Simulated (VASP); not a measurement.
# BiPt (P6_3/mmc) in VASP: single point with PBEsol

Aim: the single point of BiPt with PBEsol.

Everything below comes from runs of VASP 6.6.1. Logs are shortened: lines on timing, memory, paths and dates and some standing lists are left out, and cuts for length are marked.

## 1. The cell of the first run

Symmetry: P6_3/mmc, No. 194, hexagonal system. The conventional cell has a = 4.315 Å, b = 4.315 Å, c = 5.490 Å, α = 90.00°, β = 90.00°, γ = 120.00°. Within 3.7 Å of Bi (site symmetry -6m2) lie 6 Pt at 2.84 Å. Pt (site symmetry -3m) has 2 Pt at 2.75 Å and 6 Bi at 2.84 Å within 3.6 Å.

## 2. Single point, PBEsol

Input file INCAR:

```
PREC = Accurate ; ENCUT = 520
EDIFF = 1E-6 ; ISMEAR = 1
SIGMA = 0.1 ; LREAL = False
LASPH = True ; NELM = 60
ALGO = Normal ; ISIF = 2
LWAVE = False ; LCHARG = True
GGA = PS ; LELF = True
LVHAR = True ; NBANDS = 33
```

Input file KPOINTS:

```
regular mesh
0
Gamma
  6 6 4
```

Input file POSCAR:

```
BiPt
1.0
    4.3150000000      0.0000000000      0.0000000000
   -2.1575000000      3.7368996200      0.0000000000
    0.0000000000      0.0000000000      5.4900000000
Bi Pt
2 2
Direct
    0.3333333333      0.6666666667      0.2500000000
    0.6666666667      0.3333333333      0.7500000000
    0.0000000000      0.0000000000      0.0000000000
    0.0000000000      0.0000000000      0.5000000000
```

Potentials or basis: VASP PAW PBE potentials, release 64 (Bi_d, Pt).

Command:

```
$ cat potpaw_PBE.64/Bi_d/POTCAR potpaw_PBE.64/Pt/POTCAR > POTCAR
$ mpirun -np 1 vasp_std > vasp.out
```

OUTCAR:

```text
PREC = Accurate
   ENCUT = 520
   EDIFF = 1E-6
   ISMEAR = 1
   LREAL = False
   LASPH = True
   NELM = 60
   ISIF = 2
   GGA = PS

 ion  position               nearest neighbor table
   1  0.333  0.667  0.250-   3 2.84   4 2.84   3 2.84   4 2.84   3 2.84   4 2.84   2 3.71   2 3.71
                             2 3.71   2 3.71   2 3.71   2 3.71
   2  0.667  0.333  0.750-   3 2.84   4 2.84   3 2.84   4 2.84   3 2.84   4 2.84   1 3.71   1 3.71
                             1 3.71   1 3.71   1 3.71   1 3.71
   3  0.000  0.000  0.000-   4 2.75   4 2.75   1 2.84   2 2.84   2 2.84   1 2.84   2 2.84   1 2.84

   4  0.000  0.000  0.500-   3 2.75   3 2.75   1 2.84   2 2.84   2 2.84   1 2.84   2 2.84   1 2.84

  LATTYP: Found a hexagonal cell.
 ALAT       =     4.3150000000
 C/A-ratio  =     1.2723059096

  Lattice vectors:

 A1 = (   4.3150000000,   0.0000000000,   0.0000000000)
 A2 = (  -2.1575000000,   3.7368996200,   0.0000000000)
 A3 = (   0.0000000000,   0.0000000000,   5.4900000000)

Analysis of symmetry for initial positions (statically):
[... 10 lines left out ...]

The static configuration has the point symmetry D_3d.
 The point group associated with its full space group is D_6h.

Analysis of symmetry for dynamics (positions and initial velocities):
[... 10 lines left out ...]

The dynamic configuration has the point symmetry D_3d.
 The point group associated with its full space group is D_6h.

 Subroutine INISYM returns: Found 24 space group operations
[... 5 lines left out ...]
                                     Primitive cell

  volume of cell :      88.5247

  direct lattice vectors                    reciprocal lattice vectors
     4.315000000  0.000000000  0.000000000     0.231749710  0.133800758  0.000000000
    -2.157500000  3.736899620  0.000000000     0.000000000  0.267601515  0.000000000
     0.000000000  0.000000000  5.490000000     0.000000000  0.000000000  0.182149362

  length of vectors
     4.315000000  4.315000002  5.490000000     0.267601515  0.267601515  0.182149362

  position of ions in fractional coordinates (direct lattice)
     0.333333333  0.666666667  0.250000000
     0.666666667  0.333333333  0.750000000
     0.000000000  0.000000000  0.000000000
     0.000000000  0.000000000  0.500000000

  ion indices of the primitive-cell ions
   primitive index   ion index
                 1           1
                 2           2
                 3           3
                 4           4

----------------------------------------------------------------------------------------

 KPOINTS: regular mesh

Automatic generation of k-mesh.
 Grid dimensions read from file:
 generate k-points for:    6    6    4

 Generating k-lattice:

  Cartesian coordinates                     Fractional coordinates (reciprocal lattice)
     0.038624952  0.022300126  0.000000000     0.166666667  0.000000000  0.000000000
     0.000000000  0.044600253  0.000000000     0.000000000  0.166666667  0.000000000
     0.000000000  0.000000000  0.045537341     0.000000000  0.000000000  0.250000000

  Length of vectors
     0.044600253  0.044600253  0.045537341

  Shift w.r.t. Gamma in fractional coordinates (k-lattice)
     0.000000000  0.000000000  0.000000000

 Subroutine IBZKPT returns following result:
 ===========================================

 Found     21 irreducible k-points:

 Following reciprocal coordinates:
            Coordinates               Weight
  0.000000  0.000000  0.000000      1.000000
  0.166667 -0.000000  0.000000      6.000000
  0.333333 -0.000000  0.000000      6.000000
  0.500000 -0.000000  0.000000      3.000000
  0.166667  0.166667  0.000000      6.000000
  0.333333  0.166667  0.000000     12.000000
[... 13 lines left out ...]
  0.333333  0.166667  0.500000     12.000000
  0.333333  0.333333  0.500000      2.000000
   k-points           NKPTS =     21   k-points in BZ     NKDIM =     21   number of bands    NBANDS=     33
   number of dos      NEDOS =    301   number of ions     NIONS =      4
   total plane-waves  NPLWV =  43008
   dimension x,y,z NGX =    32 NGY =   32 NGZ =   42
   dimension x,y,z NGXF=    64 NGYF=   64 NGZF=   84
   ions per type =               2   2
   NGX,Y,Z   is equivalent  to a cutoff of  12.33, 12.33, 12.72 a.u.
   NGXF,Y,Z  is equivalent  to a cutoff of  24.66, 24.66, 25.44 a.u.
 SYSTEM =  unknown system
   PREC   = accura    normal or accurate (medium, high low for compatibility)
   ISTART =      0    job   : 0-new  1-cont  2-samecut
   ICHARG =      2    charge: 1-file 2-atom 10-const
   ISPIN  =      1    spin polarized calculation?
   LNONCOLLINEAR =      F non collinear calculations
   LSORBIT =      F    spin-orbit coupling
   LASPH  =      T    aspherical Exc in radial PAW
   ENCUT  =  520.0 eV  38.22 Ry    6.18 a.u.   8.02  8.02 10.21*2*pi/ulx,y,z
   NELM   =     60;   NELMIN=  2; NELMDL= -5     # of ELM steps
   EDIFF  = 0.1E-05   stopping-criterion for ELM
   LREAL  =      F    real-space projection
   EDIFFG = 0.1E-04   stopping-criterion for IOM
   NSW    =      0    number of steps for IOM
   IBRION =     -1    ionic relax: 0-MD 1-quasi-New 2-CG
   NFREE  =      0    steps in history (QN), initial steepest desc. (CG)
   ISIF   =      2    stress and relaxation
   ISYM   =      2    0-nonsym 1-usesym 2-fastsym
   POTIM  = 0.5000    time-step for ionic-motion
   TEBEG  =    0.0;   TEEND  =   0.0 temperature during run
   PSTRESS=    0.0 pullay stress
   NELECT =      50.0000    total number of electrons
   NUPDOWN=      -1.0000    fix difference up-down
   EMIN   =  10.00;   EMAX   =-10.00  energy-range for DOS
   EFERMI =   0.00;   METHOD = LEGACY
   ISMEAR =     1;   SIGMA  =   0.10  broadening in eV -4-tet -1-fermi 0-gaus
   EFERMI_NEDOS =   21; number of points for ismear=-14 and -15
   IALGO  =     38    algorithm
   IMIX   =      4    mixing-type and parameters
     AMIX     =   0.40;   BMIX     =  1.00
     AMIX_MAG =   1.60;   BMIX_MAG =  1.00
  volume/ion in A,a.u.               =      22.13       149.35
  Fermi-wavevector in a.u.,A,eV,Ry     =   1.353246  2.557263 24.915993  1.831274
  Thomas-Fermi vector in A             =   2.480517
   LORBIT       =      0    0 simple, 1 ext, 2 COOP (PROOUT), +10 PAW based schemes
   GGA     = PS    functional components
   LHFCALC =     F    Hartree Fock is set to
   AEXX    =    0.0000 exact exchange contribution
   IVDW    =     0    specifies the selected vdW correction
   LEPSILON=     F    determine dielectric tensor
   LRPA    =     F    only Hartree local field effects (RPA)
 non-spin polarized calculation
 Methfessel and Paxton  Order N= 1 SIGMA  =   0.10
  energy-cutoff  :      520.00
  volume of cell :       88.52
 maximum number of plane-waves:      2398
   NGX = 17   NGY = 17   NGZ = 21

 number of electron      49.9999999 magnetization

 Free energy of the ion-electron system (eV)
  ---------------------------------------------------
  ext. energy  EPLUGINS =         0.00000000
  ---------------------------------------------------
  free energy    TOTEN  =       -23.58807563 eV

  energy without entropy =      -23.58779102  energy(sigma->0) =      -23.58798076

 E-fermi :   9.2574     XC(G=0): -11.6319

 val. band max:        9.1363774163   @ k =   0.3333   0.3333   0.0000
 cond. band min:       9.2633796008   @ k =   0.3333   0.1667   0.0000
 fundamental gap:      0.1270021845
 Fermi energy:         9.2573623567

 k-point     1 :       0.0000    0.0000    0.0000
  band No.  band energies     occupation
      1     -13.6092      2.00000
      2     -13.6092      2.00000
      3     -13.5667      2.00000
      4     -13.5667      2.00000
      5     -13.5618      2.00000
      6     -13.5559      2.00000
[... 25 lines left out ...]
     32      15.0614      0.00000
     33      17.0057      0.00000

 k-point     2 :       0.1667   -0.0000    0.0000
  band No.  band energies     occupation
      1     -13.6085      2.00000
      2     -13.6018      2.00000
      3     -13.5758      2.00000
      4     -13.5642      2.00000
      5     -13.5614      2.00000
      6     -13.5520      2.00000
[... 25 lines left out ...]
     32      15.5793      0.00000
     33      16.1653      0.00000

 k-point     3 :       0.3333   -0.0000    0.0000
  band No.  band energies     occupation
      1     -13.6072      2.00000
      2     -13.5970      2.00000
      3     -13.5899      2.00000
      4     -13.5614      2.00000
      5     -13.5507      2.00000
      6     -13.5442      2.00000
[... 25 lines left out ...]
     32      15.4024      0.00000
     33      16.7769      0.00000

 k-point     4 :       0.5000   -0.0000    0.0000
  band No.  band energies     occupation
      1     -13.6066      2.00000
      2     -13.6019      2.00000
      3     -13.5974      2.00000
      4     -13.5551      2.00000
      5     -13.5453      2.00000
      6     -13.5403      2.00000
[... 25 lines left out ...]
     32      15.0059      0.00000
     33      19.3231      0.00000

 k-point     5 :       0.1667    0.1667    0.0000
  band No.  band energies     occupation
      1     -13.6135      2.00000
      2     -13.5889      2.00000
      3     -13.5759      2.00000
      4     -13.5755      2.00000
      5     -13.5546      2.00000
      6     -13.5445      2.00000
[... 496 lines left out ...]
 k-point    19 :       0.1667    0.1667    0.5000
  band No.  band energies     occupation
      1     -13.5921      2.00000
      2     -13.5921      2.00000
      3     -13.5782      2.00000
      4     -13.5782      2.00000
      5     -13.5506      2.00000
      6     -13.5506      2.00000
[... 25 lines left out ...]
     32      15.8694      0.00000
     33      17.9261      0.00000

 k-point    20 :       0.3333    0.1667    0.5000
  band No.  band energies     occupation
      1     -13.5867      2.00000
      2     -13.5867      2.00000
      3     -13.5728      2.00000
      4     -13.5728      2.00000
      5     -13.5569      2.00000
      6     -13.5569      2.00000
[... 25 lines left out ...]
     32      16.8652      0.00000
     33      18.0691      0.00000

 k-point    21 :       0.3333    0.3333    0.5000
  band No.  band energies     occupation
      1     -13.5825      2.00000
      2     -13.5825      2.00000
      3     -13.5678      2.00000
      4     -13.5678      2.00000
      5     -13.5518      2.00000
      6     -13.5518      2.00000
[... 25 lines left out ...]
     32      15.4589      0.00000
     33      18.0651      0.00000

------------------------ aborting loop because EDIFF is reached ----------------------------------------

  FORCE on cell =-STRESS in cart. coord.  units (eV):
  Direction    XX          YY          ZZ          XY          YZ          ZX
  --------------------------------------------------------------------------------------
  -------------------------------------------------------------------------------------
  Total        1.4781632      1.4781632      1.4429660      0.0000000      0.0000000      0.0000000
  in kB       26.7527472     26.7527472     26.1157260      0.0000000      0.0000000      0.0000000
  external PRESSURE =      26.5404068 kB  Pullay stress =       0.0000000 kB

 VOLUME and BASIS-vectors are now :
 -----------------------------------------------------------------------------
  energy-cutoff  :      520.00
  volume of cell :       88.52
      direct lattice vectors                 reciprocal lattice vectors
     4.315000000  0.000000000  0.000000000     0.231749710  0.133800758  0.000000000
    -2.157500000  3.736899620  0.000000000     0.000000000  0.267601515  0.000000000
     0.000000000  0.000000000  5.490000000     0.000000000  0.000000000  0.182149362

 POSITION                                       TOTAL-FORCE (eV/Angst)
 -----------------------------------------------------------------------------------
     -0.00000      2.49127      1.37250        -0.000000      0.000000      0.000000
      2.15750      1.24563      4.11750         0.000000     -0.000000      0.000000
      0.00000      0.00000      0.00000        -0.000000      0.000000      0.000000
      0.00000      0.00000      2.74500        -0.000000      0.000000      0.000000
 -----------------------------------------------------------------------------------
    total drift:                               -0.000000      0.000000     -0.000000

  FREE ENERGIE OF THE ION-ELECTRON SYSTEM (eV)
  ---------------------------------------------------
  free  energy   TOTEN  =       -23.5880756299 eV

  energy  without entropy=      -23.5877910193  energy(sigma->0) =      -23.58798076
```

It used 150 s of CPU time on 1 thread of AMD EPYC 7R13 Processor (Zen 3), on a shared host.

What came out:

* Free energy: -23.5881 eV
* Pressure: 2.7 GPa
* Band gap on the k mesh: zero (band 25 reaches 11.83 eV, above the bottom of band 26 at 7.82 eV)

Caveat: the PAW data sets were made with another functional, which shifts forces and pressure a little; spin-orbit coupling is left out, which moves the levels of the heavy elements.
